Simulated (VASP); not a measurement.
# HfBe2 (P6/mmm) in VASP: single point with r2SCAN

Aim: the single point of HfBe2 with r2SCAN.

Everything below comes from runs of VASP 6.6.1. Logs are shortened: lines on timing, memory, paths and dates and some standing lists are left out, and cuts for length are marked.

**1. The cell of the first run**

The structure is hexagonal, space group P6/mmm (No. 191). The conventional cell has a = 3.778 Å, b = 3.778 Å, c = 3.170 Å, α = 90.00°, β = 90.00°, γ = 120.00°. Hf (site symmetry 6/mmm) has 12 Be at 2.70 Å and 2 Hf at 3.17 Å within 3.6 Å. Within 2.9 Å of Be (site symmetry -6m2) lie 3 Be at 2.18 Å and 6 Hf at 2.70 Å.

**2. Single point, r2SCAN**

Contents of POSCAR:

```
HfBe2
1.0
    3.7777779069      0.0000000000      0.0000000000
   -1.8888889534      3.2716516372      0.0000000000
    0.0000000000      0.0000000000      3.1704395722
Hf Be
1 2
Direct
    0.0000000000      0.0000000000      0.0000000000
    0.3333333333      0.6666666667      0.5000000000
    0.6666666667      0.3333333333      0.5000000000
```

Contents of INCAR.step1:

```
  PREC = Accurate
  ENCUT = 520
  ISMEAR = -1
  SIGMA = 0.1
  LREAL = F
  LASPH = T
  NELM = 80
  NBANDS = 14
  GGA = PE
  ALGO = Normal
  EDIFF = 1E-4
  LWAVE = T
  LCHARG = F
```

Contents of INCAR.step2:

```
  PREC = Accurate
  ENCUT = 520
  EDIFF = 1E-7
  ISMEAR = -1
  SIGMA = 0.1
  LREAL = F
  LASPH = T
  NELM = 80
  ALGO = Normal
  ISIF = 2
  LWAVE = F
  LCHARG = F
  METAGGA = R2SCAN
  LMIXTAU = T
  NBANDS = 14
  ISTART = 1
```

Contents of KPOINTS:

```
regular mesh
0
Gamma
  12 12 13
```

Potentials or basis: VASP PAW PBE potentials, release 64 (Hf_pv, Be).

On the command line:

```console
$ cat potpaw_PBE.64/Hf_pv/POTCAR potpaw_PBE.64/Be/POTCAR > POTCAR
$ cp INCAR.step1 INCAR
$ mpirun -np 1 vasp_std > vasp.out
$ cp INCAR.step2 INCAR
$ mpirun -np 1 vasp_std > vasp.out
```

OUTCAR:

```text
PREC = Accurate
   ENCUT = 520
   EDIFF = 1E-7
   ISMEAR = -1
   LREAL = F
   LASPH = T
   NELM = 80
   ISIF = 2
   METAGGA = R2SCAN
   ISTART = 1

 ion  position               nearest neighbor table
   1  0.000  0.000  0.000-   2 2.70   3 2.70   2 2.70   3 2.70   2 2.70   2 2.70   3 2.70   3 2.70
                             3 2.70   3 2.70   2 2.70   2 2.70
   2  0.333  0.667  0.500-   3 2.18   3 2.18   3 2.18   1 2.70   1 2.70   1 2.70   1 2.70   1 2.70
                             1 2.70
   3  0.667  0.333  0.500-   2 2.18   2 2.18   2 2.18   1 2.70   1 2.70   1 2.70   1 2.70   1 2.70
                             1 2.70

  LATTYP: Found a hexagonal cell.
 ALAT       =     3.7777779069
 C/A-ratio  =     0.8392339757

  Lattice vectors:

 A1 = (   3.7777779069,   0.0000000000,   0.0000000000)
 A2 = (  -1.8888889534,   3.2716516372,   0.0000000000)
 A3 = (   0.0000000000,   0.0000000000,   3.1704395722)

Analysis of symmetry for initial positions (statically):
=====================================================================
 Subroutine PRICEL returns:
 Original cell was already a primitive cell.

 Routine SETGRP: Setting up the symmetry group for a
 hexagonal supercell.

 Subroutine GETGRP returns: Found 24 space group operations
 (whereof 24 operations were pure point group operations)
 out of a pool of 24 trial point group operations.

The static configuration has the point symmetry D_6h.

Analysis of symmetry for dynamics (positions and initial velocities):
=====================================================================
 Subroutine PRICEL returns:
 Original cell was already a primitive cell.

 Routine SETGRP: Setting up the symmetry group for a
 hexagonal supercell.

 Subroutine GETGRP returns: Found 24 space group operations
 (whereof 24 operations were pure point group operations)
 out of a pool of 24 trial point group operations.

The dynamic configuration has the point symmetry D_6h.

 Subroutine INISYM returns: Found 24 space group operations
 (whereof 24 operations are pure point group operations),
 and found     1 'primitive' translations

----------------------------------------------------------------------------------------

                                     Primitive cell

  volume of cell :      39.1853

  direct lattice vectors                    reciprocal lattice vectors
     3.777777907  0.000000000  0.000000000     0.264705873  0.152828007  0.000000000
    -1.888888953  3.271651637  0.000000000     0.000000000  0.305656014  0.000000000
     0.000000000  0.000000000  3.170439572     0.000000000  0.000000000  0.315413676

  length of vectors
     3.777777907  3.777777907  3.170439572     0.305656014  0.305656014  0.315413676

  position of ions in fractional coordinates (direct lattice)
     0.000000000  0.000000000  0.000000000
     0.333333333  0.666666667  0.500000000
     0.666666667  0.333333333  0.500000000

  ion indices of the primitive-cell ions
   primitive index   ion index
                 1           1
                 2           2
                 3           3

----------------------------------------------------------------------------------------

 KPOINTS: regular mesh

Automatic generation of k-mesh.
 Grid dimensions read from file:
 generate k-points for:   12   12   13

 Generating k-lattice:

  Cartesian coordinates                     Fractional coordinates (reciprocal lattice)
     0.022058823  0.012735667  0.000000000     0.083333333 -0.000000000  0.000000000
     0.000000000  0.025471335  0.000000000     0.000000000  0.083333333  0.000000000
     0.000000000  0.000000000  0.024262590     0.000000000  0.000000000  0.076923077

  Length of vectors
     0.025471335  0.025471335  0.024262590

  Shift w.r.t. Gamma in fractional coordinates (k-lattice)
     0.000000000  0.000000000  0.000000000

 Subroutine IBZKPT returns following result:
 ===========================================

 Found    133 irreducible k-points:

 Following reciprocal coordinates:
            Coordinates               Weight
  0.000000  0.000000  0.000000      1.000000
  0.083333  0.000000  0.000000      6.000000
  0.166667 -0.000000  0.000000      6.000000
  0.250000  0.000000  0.000000      6.000000
  0.333333  0.000000  0.000000      6.000000
  0.416667  0.000000  0.000000      6.000000
[... 16 lines left out ...]
  0.250000  0.000000  0.076923     12.000000
  0.333333  0.000000  0.076923     12.000000
 [... further k-points ...]
   k-points           NKPTS =    133   k-points in BZ     NKDIM =    133   number of bands    NBANDS=     14
   number of dos      NEDOS =    301   number of ions     NIONS =      3
   total plane-waves  NPLWV =  18816
   dimension x,y,z NGX =    28 NGY =   28 NGZ =   24
   dimension x,y,z NGXF=    56 NGYF=   56 NGZF=   48
   ions per type =               1   2
   NGX,Y,Z   is equivalent  to a cutoff of  12.32, 12.32, 12.58 a.u.
   NGXF,Y,Z  is equivalent  to a cutoff of  24.64, 24.64, 25.17 a.u.
 SYSTEM =  unknown system
   PREC   = accura    normal or accurate (medium, high low for compatibility)
   ISTART =      1    job   : 0-new  1-cont  2-samecut
   ICHARG =      0    charge: 1-file 2-atom 10-const
   ISPIN  =      1    spin polarized calculation?
   LNONCOLLINEAR =      F non collinear calculations
   LSORBIT =      F    spin-orbit coupling
   LASPH  =      T    aspherical Exc in radial PAW
   ENCUT  =  520.0 eV  38.22 Ry    6.18 a.u.   7.02  7.02  5.89*2*pi/ulx,y,z
   NELM   =     80;   NELMIN=  2; NELMDL=  0     # of ELM steps
   EDIFF  = 0.1E-06   stopping-criterion for ELM
   LREAL  =      F    real-space projection
   EDIFFG = 0.1E-05   stopping-criterion for IOM
   NSW    =      0    number of steps for IOM
   IBRION =     -1    ionic relax: 0-MD 1-quasi-New 2-CG
   NFREE  =      0    steps in history (QN), initial steepest desc. (CG)
   ISIF   =      2    stress and relaxation
   ISYM   =      2    0-nonsym 1-usesym 2-fastsym
   POTIM  = 0.5000    time-step for ionic-motion
   TEBEG  =    0.0;   TEEND  =   0.0 temperature during run
   PSTRESS=    0.0 pullay stress
   NELECT =      14.0000    total number of electrons
   NUPDOWN=      -1.0000    fix difference up-down
   EMIN   =  10.00;   EMAX   =-10.00  energy-range for DOS
   EFERMI =   0.00;   METHOD = LEGACY
   ISMEAR =    -1;   SIGMA  =   0.10  broadening in eV -4-tet -1-fermi 0-gaus
   EFERMI_NEDOS =   21; number of points for ismear=-14 and -15
   IALGO  =     38    algorithm
   IMIX   =      4    mixing-type and parameters
     AMIX     =   0.40;   BMIX     =  1.00
     AMIX_MAG =   1.60;   BMIX_MAG =  1.00
  volume/ion in A,a.u.               =      13.06        88.15
  Fermi-wavevector in a.u.,A,eV,Ry     =   1.161653  2.195206 18.360223  1.349438
  Thomas-Fermi vector in A             =   2.298223
   LORBIT       =      0    0 simple, 1 ext, 2 COOP (PROOUT), +10 PAW based schemes
   METAGGA = R2SCAN    functional components
   LHFCALC =     F    Hartree Fock is set to
   AEXX    =    0.0000 exact exchange contribution
   IVDW    =     0    specifies the selected vdW correction
   LEPSILON=     F    determine dielectric tensor
   LRPA    =     F    only Hartree local field effects (RPA)
 non-spin polarized calculation
  energy-cutoff  :      520.00
  volume of cell :       39.19
 maximum number of plane-waves:      1068
   NGX = 15   NGY = 15   NGZ = 11

 number of electron      13.9999998 magnetization

 Free energy of the ion-electron system (eV)
  ---------------------------------------------------
  ext. energy  EPLUGINS =         0.00000000
  ---------------------------------------------------
  free energy    TOTEN  =       -54.44818683 eV

  energy without entropy =      -54.40076277  energy(sigma->0) =      -54.42447480

 E-fermi :   4.4904     XC(G=0): -11.6821

 val. band max:        4.4589120061   @ k =   0.4167   0.0000   0.0000
 cond. band min:       4.5015549411   @ k =   0.3333   0.0833   0.3077
 fundamental gap:      0.0426429350
 Fermi energy:         4.4903970629

 k-point     1 :       0.0000    0.0000    0.0000
  band No.  band energies     occupation
      1     -26.5903      2.00000
      2     -26.5903      2.00000
      3     -26.3020      2.00000
      4      -4.1469      2.00000
      5       3.4384      1.99995
      6       3.4384      1.99995
      7       4.0378      1.97859
      8       8.5401      0.00000
      9       9.3605      0.00000
     10       9.3605      0.00000
     11      10.3752      0.00000
     12      10.3752      0.00000
     13      10.8527      0.00000
     14      13.4116      0.00000

 k-point     2 :       0.0833    0.0000    0.0000
  band No.  band energies     occupation
      1     -26.5988      2.00000
      2     -26.5925      2.00000
      3     -26.3011      2.00000
      4      -4.0346      2.00000
      5       3.2282      1.99999
      6       3.5045      1.99990
      7       4.0391      1.97831
      8       8.0135      0.00000
      9       9.3271      0.00000
     10       9.9845      0.00000
     11      10.0122      0.00000
     12      10.1236      0.00000
     13      11.2054      0.00000
     14      13.8031      0.00000

 k-point     3 :       0.1667   -0.0000    0.0000
  band No.  band energies     occupation
      1     -26.6220      2.00000
      2     -26.5983      2.00000
      3     -26.2986      2.00000
      4      -3.7056      2.00000
      5       2.6864      2.00000
      6       3.6902      1.99933
      7       4.0277      1.98061
      8       7.3559      0.00000
      9       9.2379      0.00000
     10       9.2586      0.00000
     11       9.6189      0.00000
     12      11.0067      0.00000
     13      12.1792      0.00000
     14      14.4761      0.00000
[... 324 lines left out ...]
 k-point    23 :       0.2500    0.0000    0.0769
  band No.  band energies     occupation
      1     -26.6503      2.00000
      2     -26.6033      2.00000
      3     -26.3222      2.00000
      4      -3.0783      2.00000
      5       2.0206      2.00000
      6       3.9699      1.98908
      7       4.0025      1.98491
      8       6.3414      0.00000
      9       8.1709      0.00000
     10       9.0810      0.00000
     11      10.1599      0.00000
     12      11.7175      0.00000
     13      13.4074      0.00000
     14      14.4511      0.00000

 k-point    24 :       0.3333    0.0000    0.0769
  band No.  band energies     occupation
      1     -26.6813      2.00000
      2     -26.6111      2.00000
      3     -26.3186      2.00000
      4      -2.4093      2.00000
      5       1.2238      2.00000
      6       3.8507      1.99667
      7       4.1890      1.90639
      8       6.0601      0.00000
      9       8.1812      0.00000
     10       8.7921      0.00000
     11       9.7092      0.00000
     12      12.0012      0.00000
     13      14.3842      0.00000
     14      15.1076      0.00000

 [... further k-points ...]

------------------------ aborting loop because EDIFF is reached ----------------------------------------

  FORCE on cell =-STRESS in cart. coord.  units (eV):
  Direction    XX          YY          ZZ          XY          YZ          ZX
  --------------------------------------------------------------------------------------
  -------------------------------------------------------------------------------------
  Total       -0.0385056     -0.0385056     -0.0882259     -0.0000000     -0.0000000      0.0000000
  in kB       -1.5743889     -1.5743889     -3.6073104     -0.0000000     -0.0000000      0.0000000
  external PRESSURE =      -2.2520294 kB  Pullay stress =       0.0000000 kB

 VOLUME and BASIS-vectors are now :
 -----------------------------------------------------------------------------
  energy-cutoff  :      520.00
  volume of cell :       39.19
      direct lattice vectors                 reciprocal lattice vectors
     3.777777907  0.000000000  0.000000000     0.264705873  0.152828007  0.000000000
    -1.888888953  3.271651637  0.000000000     0.000000000  0.305656014  0.000000000
     0.000000000  0.000000000  3.170439572     0.000000000  0.000000000  0.315413676

 POSITION                                       TOTAL-FORCE (eV/Angst)
 -----------------------------------------------------------------------------------
      0.00000      0.00000      0.00000        -0.000000      0.000000      0.000000
     -0.00000      2.18110      1.58522        -0.000000      0.000000      0.000000
      1.88889      1.09055      1.58522         0.000000      0.000000     -0.000000
 -----------------------------------------------------------------------------------
    total drift:                               -0.000000      0.000000      0.000000

  FREE ENERGIE OF THE ION-ELECTRON SYSTEM (eV)
  ---------------------------------------------------
  free  energy   TOTEN  =       -54.4481868343 eV

  energy  without entropy=      -54.4007627671  energy(sigma->0) =      -54.42447480
```

Wall time 7 min (1 thread of Oxide Virtual Turin-like, shared host); peak memory 0.18 GiB.

Results:

| Property | Result |
| --- | --- |
| Free energy | -54.4482 eV |
| Pressure | -0.2 GPa |
| Band gap on the k mesh | zero (band 7 reaches 6.77 eV, above the bottom of band 8 at 3.48 eV) |

Stress tensor (GPa, compression positive):
```
-0.16  0.00  0.00
 0.00 -0.16  0.00
 0.00  0.00 -0.36
```

Caveat: the PAW data sets were made with another functional, which shifts forces and pressure a little; spin-orbit coupling is left out, which moves the levels of the heavy elements.
